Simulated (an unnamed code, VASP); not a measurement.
# MoP in two plane-wave programs, part 2 of 2

Aim: how closely do two programs agree when they are given the same cell, functional and k mesh? The cell is taken from a series of runs on this material, whose earlier steps may have relaxed, scaled, displaced or heated it; both programs get it as it stands.

VASP 6.6.1 and the unnamed code.

So far: The structure; VASP: zone-centre phonons, LDA, pair 1; the unnamed code: zone-centre phonons, LDA, pair 1.

## (4) Differences

Known differences besides the potentials themselves: the two LDA forms differ slightly; the cutoff is 260 eV in the unnamed code and 500 eV in VASP; VASP's log shows a relativistic correction to its local exchange, the unnamed code's none; the unnamed code's log warns that its cutoff lies below the recommended one. Total energies have different zeros and are not compared.

The two programs side by side:

```tsv
quantity	unnamed code	VASP	difference
optical mode 1 (cm⁻¹)	404.2	413.1	-2.15 %
optical mode 2 to 3 (cm⁻¹)	416.8	421.8	-1.18 %
```

Modes are paired by rising frequency, not by their patterns, so a pair may set unlike modes beside each other; they are those without the splitting of longitudinal modes.

## (5) VASP: zone-centre phonons, LDA, pair 2

Second derivatives magnify differences that forces hide, and they need a tight electronic threshold.

INCAR

```
SYSTEM = MoP
PREC = Accurate
ENCUT = 500
EDIFF = 1E-08
NELM = 120
ISMEAR = 0
SIGMA = 0.1
LREAL = .FALSE.
ALGO = Normal
GGA = CA
NBANDS = 15
LASPH = .TRUE.
LORBIT = 11
LWAVE = .FALSE.
LCHARG = .FALSE.
ISIF = 2
IBRION = 8
GGA_COMPAT = .FALSE.
KPAR = 2
```

POSCAR

```
MoP
1.0
    3.1945777480      0.0000000000      0.0000000000
   -1.5972888740      2.7665854841      0.0000000000
    0.0000000000      0.0000000000      3.1575379596
Mo P
1 1
Direct
    0.0000000000      0.0000000000      0.0000000000
    0.3333333333      0.6666666667      0.5000000000
```

KPOINTS

```
Automatic mesh
0
Gamma
10 10 8
0 0 0
```

PAW data sets: Mo_sv and P (LDA family, release 64).

Run with:

```
> mpirun -np 2 vasp_std
```

Numbers of over 12 decimals in the logs are rounded to 6 here.

What it wrote:

```text
[... set-up lines as in an earlier step ...]
 entering main loop
       N       E                     dE             d eps       ncg     rms          rms(c)
[... 13 cycles as in an earlier step ...]
   1 F= -.19730652E+02 E0= -.19729641E+02  d E =-.202272E-02
 Linear response reoptimize wavefunctions to high precision
[... 2 cycles as in an earlier step ...]
 Linear response DOF=           4
 Linear response progress:
  Degree of freedom:   1/  4
       N       E                     dE             d eps       ncg     rms          rms(c)
[... 13 cycles as in an earlier step ...]
 first order change of Fermi-energy  -0.21152E-03
 force on displaced ion       1 direction 1 : -15.307  -0.002   0.000
 Linear response progress:
  Degree of freedom:   2/  4
       N       E                     dE             d eps       ncg     rms          rms(c)
[... 12 cycles as in an earlier step ...]
 first order change of Fermi-energy   0.10278E-02
 force on displaced ion       1 direction 3 :   0.000   0.000 -14.695
 Linear response progress:
  Degree of freedom:   3/  4
       N       E                     dE             d eps       ncg     rms          rms(c)
[... 12 cycles as in an earlier step ...]
 first order change of Fermi-energy   0.44495E-04
 force on displaced ion       2 direction 1 : -15.319  -0.000   0.000
 Linear response progress:
  Degree of freedom:   4/  4
       N       E                     dE             d eps       ncg     rms          rms(c)
[... 12 cycles as in an earlier step ...]
 first order change of Fermi-energy  -0.51472E-03
 force on displaced ion       2 direction 3 :  -0.000  -0.000 -14.693
 Linear response finished
```

From OUTCAR (step 5):

```text
[... 4 parts as in an earlier step ...]
```

## (6) the unnamed code: zone-centre phonons, LDA, pair 2

The same cell, functional (in two slightly different forms), mesh and smearing now go to the unnamed code.

The cell is taken from a series of runs on this material, whose earlier steps may have relaxed, scaled, displaced or heated it; both programs get it as it stands.

input.yaml

```yaml
crystal:
  lattice:
    - [3.194577748, 0.0, 0.0]
    - [-1.597288874, 2.7665854841, 0.0]
    - [0.0, 0.0, 3.1575379596]
  atoms:
    - { symbol: Mo, position: [0.0, 0.0, 0.0] }
    - { symbol: P, position: [0.3333333333, 0.6666666667, 0.5] }
kpoints:
  mp_grid: { grid: [10, 10, 8] }
hamiltonian:
  xc: lda
scf:
  occupations: { method: gaussian, width: 0.1 }
output:
  eigenvalues: true
basis:
  ecutwfc: 260.0
phonons:
  method: dfpt
  qmesh: [2, 2, 2]
  temperatures: { t_max: 1000, t_step: 50 }
  qpath:
    path:
      - [[0.0, 0.0, 0.0], [0.5, 0.0, 0.0], [0.33333333, 0.33333333, 0.0], [0.0, 0.0, 0.0], [0.0, 0.0, 0.5], [0.5, 0.0, 0.5], [0.33333333, 0.33333333, 0.5], [0.0, 0.0, 0.5]]
      - [[0.5, 0.0, 0.5], [0.5, 0.0, 0.0]]
      - [[0.33333333, 0.33333333, 0.5], [0.33333333, 0.33333333, 0.0]]
    npoints: 10
```

Run with:

```
> dft run input.yaml --threads 4 --pin off --max-ram 7168MiB --backend cpu --events-out ev --progress --plain --runs-dir out
```

What it wrote:

```text
[...]
Crystal: 2 atoms, lattice volume = 27.907 Å³
Basis set: ecut = 260 eV, 255 PW (Γ), exchange–correlation on 36×36×36 points (8 copies of the dense FFT grid, shifted against one another)
Bands: 14, of which v1, the nominal top of the filled ones, is band 10 counted from 1 (9 counted from 0)
Symmetry: 12 space group operations
k-points: 70 of 800 (time reversal used)
[...]
largest difference from the sums on the solved wave vectors: F 6.21e-2 eV, S 9.44e-5 and C_V 3.23e-5 eV/K
  zero-point energy: 0.108033 eV/cell   skipped modes (ω ≤ 0): 3   left out of the sums: 5.17e-5 of the cell's modes: C_V's classical limit lies that fraction below 3 k_B per atom; for a crystal, a wire or a layer, F and S can be off by more, and a phonons.interpolated_qmesh denser along its periods is the remedy for the sampling
[key lines of the parts left out:]
SCF converged after 8 iterations
Free energy (F): -5569.822931 eV
Fermi energy:    17.586243 eV
```

It took 10 s on 4 threads of Arm Neoverse V2, shared host; peak memory 0.44 GiB.

## (7) Differences

What differs besides the data sets and the points named for the pairs above, as far as they apply: VASP's run holds the zone centre alone. Total energies have different zeros and are not compared.

Compared:

```tsv
quantity	unnamed code	VASP	difference
optical mode 1 (cm⁻¹)	404.2	413.1	-2.15 %
optical mode 2 to 3 (cm⁻¹)	416.8	421.8	-1.18 %
```

Modes are paired by rising frequency, not by their patterns, so a pair may set unlike modes beside each other; they are those without the splitting of longitudinal modes.

## (8) What came out

```
r.m.s. difference of the optical zone-centre modes, each program's sorted by frequency (zone-centre phonons, LDA, pair 1) : 6.5 cm⁻¹
difference in optical mode 1 (zone-centre phonons, LDA, pair 1)                                                           : -2.2 %
r.m.s. difference of the optical zone-centre modes, each program's sorted by frequency (zone-centre phonons, LDA, pair 2) : 6.5 cm⁻¹
difference in optical mode 1 (zone-centre phonons, LDA, pair 2)                                                           : -2.2 %
```

What this shows: The r.m.s. difference of the optical zone-centre modes, each program's sorted by frequency is 6.5 cm⁻¹ (zone-centre phonons, LDA, pair 1). Among the rows given in per cent, the largest difference of the zone-centre phonons, LDA, pair 1 pair is in optical mode 1, -2.2 %. Among the rows given in per cent, the largest difference of the zone-centre phonons, LDA, pair 2 pair is in optical mode 1, -2.2 %. Pairs 1 and 2 hold one cell, so they aren't independent. 1 further pair of this series is not shown here. Such differences can come from data sets, numerical settings and the points named under the comparisons, not from the functional's error against experiment.

[Lines on the potential files, build, host, timing and source positions are cut from VASP's logs without a mark.]

[Logs are printed without paths, hosts, clocks, repeated set-up lines and the standing remarks that a program may print on its own settings, such as how far it seeks lower states.]

[Hosts, paths, dates, database ids (printed as entryN), source tags and the programs' standing remarks are cut or masked in the printed files.]

[VASP runs that did not converge can be left out without a line of their own.]
